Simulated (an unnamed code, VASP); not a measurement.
**CaB2O4 (Pccn) in two plane-wave programs**

Wanted: the spread between two codes on one cell, functional and k mesh. The structure shown is the start of the unnamed-code relaxation below; VASP solves that cell, so the two are compared at the walk's first step.

Program: the unnamed code. Level of theory: plane waves, with VASP 6.6.1 beside it; r2SCAN. Results are calculated unless marked as measured.

**1. Set-up**

The cell holds 56 atoms: 8 Ca, 16 B and 32 O. Its edges and angles: a = 8.378 Å, b = 13.819 Å, c = 5.017 Å, α = 90.0°, β = 90.0°, γ = 90.0°.

**2. The unnamed code: relaxation, r2SCAN**

The unnamed code runs on its PAW soft_1 files.

The two programs are compared at the cell with which this relaxation starts, whose forces are those of its first step.

Input file input.yaml:

```yaml
crystal:
  lattice:
    - [8.3781146, 0.0, 0.0]
    - [0.0, 13.8187596, 0.0]
    - [0.0, 0.0, 5.0173966]
  atoms:
    - { symbol: Ca, position: [0.38375968, 0.35673482, 0.62002915] }
    - { symbol: Ca, position: [0.11624032, 0.14326518, 0.62002915] }
    - { symbol: Ca, position: [0.88375968, 0.64326518, 0.87997085] }
    - { symbol: Ca, position: [0.61624032, 0.85673482, 0.87997085] }
    - { symbol: Ca, position: [0.61624032, 0.64326518, 0.37997085] }
    - { symbol: Ca, position: [0.88375968, 0.85673482, 0.37997085] }
    - { symbol: Ca, position: [0.11624032, 0.35673482, 0.12002915] }
    - { symbol: Ca, position: [0.38375968, 0.14326518, 0.12002915] }
    - { symbol: B, position: [0.74547153, 0.44938786, 0.86991698] }
    - { symbol: B, position: [0.75452847, 0.05061214, 0.86991698] }
    - { symbol: B, position: [0.24547153, 0.55061214, 0.63008302] }
    - { symbol: B, position: [0.25452847, 0.94938786, 0.63008302] }
    - { symbol: B, position: [0.25452847, 0.55061214, 0.13008302] }
    - { symbol: B, position: [0.24547153, 0.94938786, 0.13008302] }
    - { symbol: B, position: [0.75452847, 0.44938786, 0.36991698] }
    - { symbol: B, position: [0.74547153, 0.05061214, 0.36991698] }
    - { symbol: B, position: [0.53623177, 0.13774677, 0.62425678] }
    - { symbol: B, position: [0.96376823, 0.36225323, 0.62425678] }
    - { symbol: B, position: [0.03623177, 0.86225323, 0.87574322] }
    - { symbol: B, position: [0.46376823, 0.63774677, 0.87574322] }
    - { symbol: B, position: [0.46376823, 0.86225323, 0.37574322] }
    - { symbol: B, position: [0.03623177, 0.63774677, 0.37574322] }
    - { symbol: B, position: [0.96376823, 0.13774677, 0.12425678] }
    - { symbol: B, position: [0.53623177, 0.36225323, 0.12425678] }
    - { symbol: O, position: [0.88882599, 0.11383, 0.35744048] }
    - { symbol: O, position: [0.61117401, 0.38617, 0.35744048] }
    - { symbol: O, position: [0.38882599, 0.88617, 0.14255952] }
    - { symbol: O, position: [0.11117401, 0.61383, 0.14255952] }
    - { symbol: O, position: [0.11117401, 0.88617, 0.64255952] }
    - { symbol: O, position: [0.38882599, 0.61383, 0.64255952] }
    - { symbol: O, position: [0.61117401, 0.11383, 0.85744048] }
    - { symbol: O, position: [0.88882599, 0.38617, 0.85744048] }
    - { symbol: O, position: [0.39422864, 0.18603526, 0.62801223] }
    - { symbol: O, position: [0.10577136, 0.31396474, 0.62801223] }
    - { symbol: O, position: [0.89422864, 0.81396474, 0.87198777] }
    - { symbol: O, position: [0.60577136, 0.68603526, 0.87198777] }
    - { symbol: O, position: [0.60577136, 0.81396474, 0.37198777] }
    - { symbol: O, position: [0.89422864, 0.68603526, 0.37198777] }
    - { symbol: O, position: [0.10577136, 0.18603526, 0.12801223] }
    - { symbol: O, position: [0.39422864, 0.31396474, 0.12801223] }
    - { symbol: O, position: [0.74150788, 0.99126864, 0.12035538] }
    - { symbol: O, position: [0.75849212, 0.50873136, 0.12035538] }
    - { symbol: O, position: [0.24150788, 0.00873136, 0.37964462] }
    - { symbol: O, position: [0.25849212, 0.49126864, 0.37964462] }
    - { symbol: O, position: [0.25849212, 0.00873136, 0.87964462] }
    - { symbol: O, position: [0.24150788, 0.49126864, 0.87964462] }
    - { symbol: O, position: [0.75849212, 0.99126864, 0.62035538] }
    - { symbol: O, position: [0.74150788, 0.50873136, 0.62035538] }
    - { symbol: O, position: [0.60054763, 0.10959945, 0.3857827] }
    - { symbol: O, position: [0.89945237, 0.39040055, 0.3857827] }
    - { symbol: O, position: [0.10054763, 0.89040055, 0.1142173] }
    - { symbol: O, position: [0.39945237, 0.60959945, 0.1142173] }
    - { symbol: O, position: [0.39945237, 0.89040055, 0.6142173] }
    - { symbol: O, position: [0.10054763, 0.60959945, 0.6142173] }
    - { symbol: O, position: [0.89945237, 0.10959945, 0.8857827] }
    - { symbol: O, position: [0.60054763, 0.39040055, 0.8857827] }
basis:
  ecutwfc: 500
  xc_grid: 2
hamiltonian:
  xc: r2scan
  pseudopotentials: { kind: paw, paw: { folder: soft_1 } }
kpoints:
  mp_grid: { grid: [3, 2, 6] }
scf:
  occupations: { method: fermi_dirac, width: 0.01 }
  max_iter: 150
output:
  forces: true
  stress: true
relax:
  f_tol: 0.01
  max_steps: 60
  cell: {}
checkpoint:
  write: "../r2scan.run"
  compress: false
  write_wavefunctions: false
  write_every: 100000
```

Run with:

```
> dft run input.yaml --threads 4 --pin off --max-ram 6594MiB --backend cpu --events-out ev --progress --plain --runs-dir out
```

Numbers of over 12 decimals in the logs are rounded to 6 here.

Log:

```text
Engine: dft, aarch64-unknown-linux-gnu
Pseudopotentials: kind: paw
Pseudopotential: Ca, paw, valence charge 10, recommended cutoff 500 eV (meta_gga), soft_1/Ca.paw
Pseudopotential: B, paw, valence charge 3, recommended cutoff 500 eV (meta_gga), soft_1/B.paw
Pseudopotential: O, paw, valence charge 6, recommended cutoff 500 eV (meta_gga), soft_1/O.paw
Functional definition: r2SCAN
  parameter k0 = 0.174
  parameter k1 = 0.065
  parameter a1 = 4.9479
  exchange = r2scan_x(k0 = k0, k1 = k1, a1 = a1)
  correlation = r2scan_c
Crystal: 56 atoms, lattice volume = 580.890 Å³
Basis set: ecut = 500 eV, 14767 PW (Γ), exchange–correlation on 128×216×80 points (8 copies of the dense FFT grid, shifted against one another)
Bands: 216, of which v1, the nominal top of the filled ones, is band 160 counted from 1 (159 counted from 0)
Symmetry: 8 space group operations
Space group: Pccn (ITA 56), of the structure as read, at distance tolerance 8.3e-5 Å
k-points: 16 of 36
Non-local potential: Ca, projectors of the file, l = 0: 3, l = 1: 2, l = 2: 2
Non-local potential: B, projectors of the file, l = 0: 2, l = 1: 2, l = 2: 1
Non-local potential: O, projectors of the file, l = 0: 2, l = 1: 2, l = 2: 1
PAW form: soft (Blöchl's): semilocal exchange-correlation on the pseudo side does not see the compensation charge
PAW frozen core: Ca, regenerated for the run's functional (the file was generated under x = pbe(κ = 0.804, μ = 0.219515), c = pbe(β = 0.066725))
PAW frozen core: B, regenerated for the run's functional (the file was generated under x = pbe(κ = 0.804, μ = 0.219515), c = pbe(β = 0.066725))
PAW frozen core: O, regenerated for the run's functional (the file was generated under x = pbe(κ = 0.804, μ = 0.219515), c = pbe(β = 0.066725))
PAW one-centre angular grid: Ca, 302 points (default); XC on 160 Gauss nodes
PAW one-centre angular grid: B, 302 points (default); XC on 223 of its mesh's 2233 points in the sphere
PAW one-centre angular grid: O, 302 points (default); XC on 160 Gauss nodes
Initial density: superposition of atomic densities (chi_scale 0.1, normalization cell, long waves kept (reshape's long-wave potential 0.69 eV rms))
Initial wavefunctions: pseudopotential atomic-orbital guess
Functional: x = r2scan, c = r2scan; τ floored in thin density (d = 2e-4 eV/Å³)
SCF iter   1: F=—  HF=-35379.033676 eV  |F-HF|=—  |Δ(HF+E_count)|=         —  Δρ=9.05e-2  dr2=9.81e1  dr2_τ=6.52e0  ethr=3.10e-3  ⟨swp⟩=9.3  Hψ=18689  notcnv=0  defer=431
preconditioner: auto → Resta (q_TF=auto, 2.470 Å⁻¹)  ε∞=3.8  [insulator: Δε(μ)=2.973 eV  Ē_g=16.187 eV  σ=0.010 eV  W_gap=1.00  n_scr=142 (ndim 8)  ℏωp=26.9 eV  f_vac=0.032  D(μ)=0.00/eV (n_scr^D=0)  ε∞_Penn≈3.8]
SCF iter   2: F=—  HF=-35358.234760 eV  |F-HF|=—  |Δ(HF+E_count)|=    2.08e1  Δρ=4.55e-2  dr2=2.18e1  dr2_τ=7.53e-1  ethr=3.10e-3  ⟨swp⟩=3.9  Hψ=6705  notcnv=0  defer=832
SCF iter   3: F=—  HF=-35354.534498 eV  |F-HF|=—  |Δ(HF+E_count)|=    3.70e0  Δρ=1.49e-2  dr2=2.10e0  dr2_τ=1.10e-1  ethr=3.10e-3  ⟨swp⟩=4.5  Hψ=6648  notcnv=0  defer=709
automatic band count: iteration 3 solves 209 bands in place of 216: the levels show a gap, and the empty bands left out lie too high to hold charge; the band table lists the bands solved (type scf.n_extra_bands for more)
SCF iter   4: F=—  HF=-35354.260963 eV  |F-HF|=—  |Δ(HF+E_count)|=   2.74e-1  Δρ=7.51e-3  dr2=3.23e-1  dr2_τ=3.69e-2  ethr=6.56e-4  ⟨swp⟩=5.9  Hψ=5631  notcnv=0  defer=338
automatic band count: iteration 4 solves 186 bands in place of 209: the levels show a gap, and the empty bands left out lie too high to hold charge; the band table lists the bands solved (type scf.n_extra_bands for more)
SCF iter   5: F=—  HF=-35354.215412 eV  |F-HF|=—  |Δ(HF+E_count)|=   4.56e-2  Δρ=2.00e-3  dr2=2.55e-2  dr2_τ=1.61e-3  ethr=1.01e-4  ⟨swp⟩=5.2  Hψ=5157  notcnv=0  defer=338
SCF iter   6: F=—  HF=-35354.228510 eV  |F-HF|=—  |Δ(HF+E_count)|=   1.31e-2  Δρ=5.34e-4  dr2=2.07e-3  dr2_τ=1.71e-4  ethr=7.97e-6  ⟨swp⟩=5.1  Hψ=5621  notcnv=0  defer=338
SCF iter   7: F=—  HF=-35354.229865 eV  |F-HF|=—  |Δ(HF+E_count)|=   1.35e-3  Δρ=3.97e-4  dr2=6.64e-4  dr2_τ=8.04e-5  ethr=6.46e-7  ⟨swp⟩=2.8  Hψ=5190  notcnv=0  defer=338
SCF iter   8: F=—  HF=-35354.229855 eV  |F-HF|=—  |Δ(HF+E_count)|=   1.01e-5  Δρ=7.40e-5  dr2=3.29e-5  dr2_τ=2.75e-6  ethr=2.08e-7  ⟨swp⟩=2.0  Hψ=5092  notcnv=0  defer=338
SCF iter   9: F=—  HF=-35354.230475 eV  |F-HF|=—  |Δ(HF+E_count)|=   6.20e-4  Δρ=1.69e-5  dr2=2.04e-6  dr2_τ=1.60e-7  ethr=1.03e-8  ⟨swp⟩=2.0  Hψ=4393  notcnv=0  defer=338
SCF iter  10: F=—  HF=-35354.230477 eV  |F-HF|=—  |Δ(HF+E_count)|=   1.90e-6  Δρ=7.63e-6  dr2=2.85e-7  dr2_τ=2.72e-8  ethr=6.37e-10  ⟨swp⟩=2.0  Hψ=5052  notcnv=0  defer=338
[...]
E_nonlocal   = 2507.267616
  E_hartree    = 7046.917233
  E_xc         = -3816.310604
  E_vxc        = -5409.275187  (∫ρ·V_xc dr)
  E_paw        = -13541.826317  (= ΣΔE_a)
  E_vpaw       = -2074.323642  (= ΣTr[D̂ρ^β])
  E_aug_tail   = 0.008778  (compensation charges beyond the density's cutoff)
  E_vtau       = 336.912778  (kinetic-family band-sum trace: ∫τ·v_τ [+ j·A + Jᵃ·Aᵃ] dr)
  E_ewald      = -16210.462273
  E_core_change = -3.082516  (= ΣΔE_core)
  E_smearing   = -0.000000  (= −TS)
  E_closure    = -0.000000  (closes the sum)
  Σ components = -35354.240260   (vs F -35354.240260, Δ=0.00e0)
--- Forces (eV/Å), atoms counted from 1 ---
  atom   1  Ca    -0.00153473    -0.00141796     0.00117485
  atom   2  Ca     0.00153473     0.00141796     0.00117485
  atom   3  Ca    -0.00153473     0.00141796    -0.00117485
  atom   4  Ca     0.00153473    -0.00141796    -0.00117485
  atom   5  Ca     0.00153473     0.00141796    -0.00117485
  atom   6  Ca    -0.00153473    -0.00141796    -0.00117485
  atom   7  Ca     0.00153473    -0.00141796     0.00117485
  atom   8  Ca    -0.00153473     0.00141796     0.00117485
  atom   9  B      0.00031926     0.00527917     0.00545477
  atom  10  B     -0.00031926    -0.00527917     0.00545477
  atom  11  B      0.00031926    -0.00527917    -0.00545477
  atom  12  B     -0.00031926     0.00527917    -0.00545477
  atom  13  B     -0.00031926    -0.00527917    -0.00545477
  atom  14  B      0.00031926     0.00527917    -0.00545477
  atom  15  B     -0.00031926     0.00527917     0.00545477
  atom  16  B      0.00031926    -0.00527917     0.00545477
  atom  17  B      0.00230065     0.00066078    -0.00008043
  atom  18  B     -0.00230065    -0.00066078    -0.00008043
  atom  19  B      0.00230065    -0.00066078     0.00008043
  atom  20  B     -0.00230065     0.00066078     0.00008043
  atom  21  B     -0.00230065    -0.00066078     0.00008043
  atom  22  B      0.00230065     0.00066078     0.00008043
  atom  23  B     -0.00230065     0.00066078    -0.00008043
  atom  24  B      0.00230065    -0.00066078    -0.00008043
[...]
atom  49  O     -0.00218117     0.00198717    -0.00236210
  atom  50  O      0.00218117    -0.00198717    -0.00236210
  atom  51  O     -0.00218117    -0.00198717     0.00236210
  atom  52  O      0.00218117     0.00198717     0.00236210
  atom  53  O      0.00218117    -0.00198717     0.00236210
  atom  54  O     -0.00218117     0.00198717     0.00236210
  atom  55  O      0.00218117     0.00198717    -0.00236210
  atom  56  O     -0.00218117    -0.00198717    -0.00236210
  max |Σ_I F_I| component: 2.17e-18 eV/Å
--- Stress (GPa, compression-positive) ---
        0.025570      -0.000000       0.000000
       -0.000000       0.008699      -0.000000
        0.000000      -0.000000       0.001736
  P = ⅓ Tr σ = 0.0120 GPa (0.120 kbar)
--- Relaxed structure (6 steps of the walk, 6 accepted, 1 SCFs on fresh bases) ---
  F+E_penalty+E_count = -35354.24025971 eV   max|allowed force component| = 5.455e-3 eV/Å   (the final SCF, on the basis selected at the relaxed cell)
  cell:  # Å, volume = 578.5136 Å³
    - [8.360173, 0, 0]
    - [0, 13.822275, -1.498018405826446e-18]
    - [0, -5.43909343073819e-19, 5.006322]
  atoms:
    - { symbol: Ca, position: [0.384125, 0.356579, 0.621946] }
    - { symbol: Ca, position: [0.115875, 0.143421, 0.621946] }
    - { symbol: Ca, position: [0.884125, 0.643421, 0.878054] }
    - { symbol: Ca, position: [0.615875, 0.856579, 0.878054] }
    - { symbol: Ca, position: [0.615875, 0.643421, 0.378054] }
    - { symbol: Ca, position: [0.884125, 0.856579, 0.378054] }
    - { symbol: Ca, position: [0.115875, 0.356579, 0.121946] }
    - { symbol: Ca, position: [0.384125, 0.143421, 0.121946] }
    - { symbol: B, position: [0.745529, 0.449819, 0.872037] }
    - { symbol: B, position: [0.754471, 0.050181, 0.872037] }
    - { symbol: B, position: [0.245529, 0.550181, 0.627963] }
    - { symbol: B, position: [0.254471, 0.949819, 0.627963] }
    - { symbol: B, position: [0.254471, 0.550181, 0.127963] }
    - { symbol: B, position: [0.245529, 0.949819, 0.127963] }
    - { symbol: B, position: [0.754471, 0.449819, 0.372037] }
    - { symbol: B, position: [0.745529, 0.050181, 0.372037] }
    - { symbol: B, position: [0.536382, 0.137435, 0.626334] }
    - { symbol: B, position: [0.963618, 0.362565, 0.626334] }
    - { symbol: B, position: [0.036382, 0.862565, 0.873666] }
    - { symbol: B, position: [0.463618, 0.637435, 0.873666] }
    - { symbol: B, position: [0.463618, 0.862565, 0.373666] }
    - { symbol: B, position: [0.036382, 0.637435, 0.373666] }
    - { symbol: B, position: [0.963618, 0.137435, 0.126334] }
    - { symbol: B, position: [0.536382, 0.362565, 0.126334] }
    - { symbol: O, position: [0.888962, 0.113400, 0.359794] }
    - { symbol: O, position: [0.611038, 0.386600, 0.359794] }
    - { symbol: O, position: [0.388962, 0.886600, 0.140206] }
    - { symbol: O, position: [0.111038, 0.613400, 0.140206] }
    - { symbol: O, position: [0.111038, 0.886600, 0.640206] }
    - { symbol: O, position: [0.388962, 0.613400, 0.640206] }
    - { symbol: O, position: [0.611038, 0.113400, 0.859794] }
    - { symbol: O, position: [0.888962, 0.386600, 0.859794] }
    - { symbol: O, position: [0.394669, 0.186071, 0.629962] }
    - { symbol: O, position: [0.105331, 0.313929, 0.629962] }
    - { symbol: O, position: [0.894669, 0.813929, 0.870038] }
    - { symbol: O, position: [0.605331, 0.686071, 0.870038] }
    - { symbol: O, position: [0.605331, 0.813929, 0.370038] }
    - { symbol: O, position: [0.894669, 0.686071, 0.370038] }
    - { symbol: O, position: [0.105331, 0.186071, 0.129962] }
    - { symbol: O, position: [0.394669, 0.313929, 0.129962] }
    - { symbol: O, position: [0.741599, 0.990905, 0.122301] }
    - { symbol: O, position: [0.758401, 0.509095, 0.122301] }
    - { symbol: O, position: [0.241599, 0.0090949, 0.377699] }
    - { symbol: O, position: [0.258401, 0.490905, 0.377699] }
    - { symbol: O, position: [0.258401, 0.0090949, 0.877699] }
    - { symbol: O, position: [0.241599, 0.490905, 0.877699] }
    - { symbol: O, position: [0.758401, 0.990905, 0.622301] }
    - { symbol: O, position: [0.741599, 0.509095, 0.622301] }
    - { symbol: O, position: [0.600574, 0.109265, 0.387699] }
    - { symbol: O, position: [0.899426, 0.390735, 0.387699] }
    - { symbol: O, position: [0.100574, 0.890735, 0.112301] }
    - { symbol: O, position: [0.399426, 0.609265, 0.112301] }
    - { symbol: O, position: [0.399426, 0.890735, 0.612301] }
    - { symbol: O, position: [0.100574, 0.609265, 0.612301] }
    - { symbol: O, position: [0.899426, 0.109265, 0.887699] }
    - { symbol: O, position: [0.600574, 0.390735, 0.887699] }
```

The job ended after 9.2 min (4 threads of Arm Neoverse V1, shared host; peak memory 4.6 GiB).

(Part 1 of 2 ends here.)

[Lines on the potential files, build, host, timing and source positions are cut from VASP's logs without a mark.]

[Logs are printed without paths, hosts, clocks, repeated set-up lines and the standing remarks that a program may print on its own settings, such as how far it seeks lower states.]

[Hosts, paths, dates, database ids (printed as entryN), source tags and the programs' standing remarks are cut or masked in the printed files.]

[VASP runs that did not converge can be left out without a line of their own.]
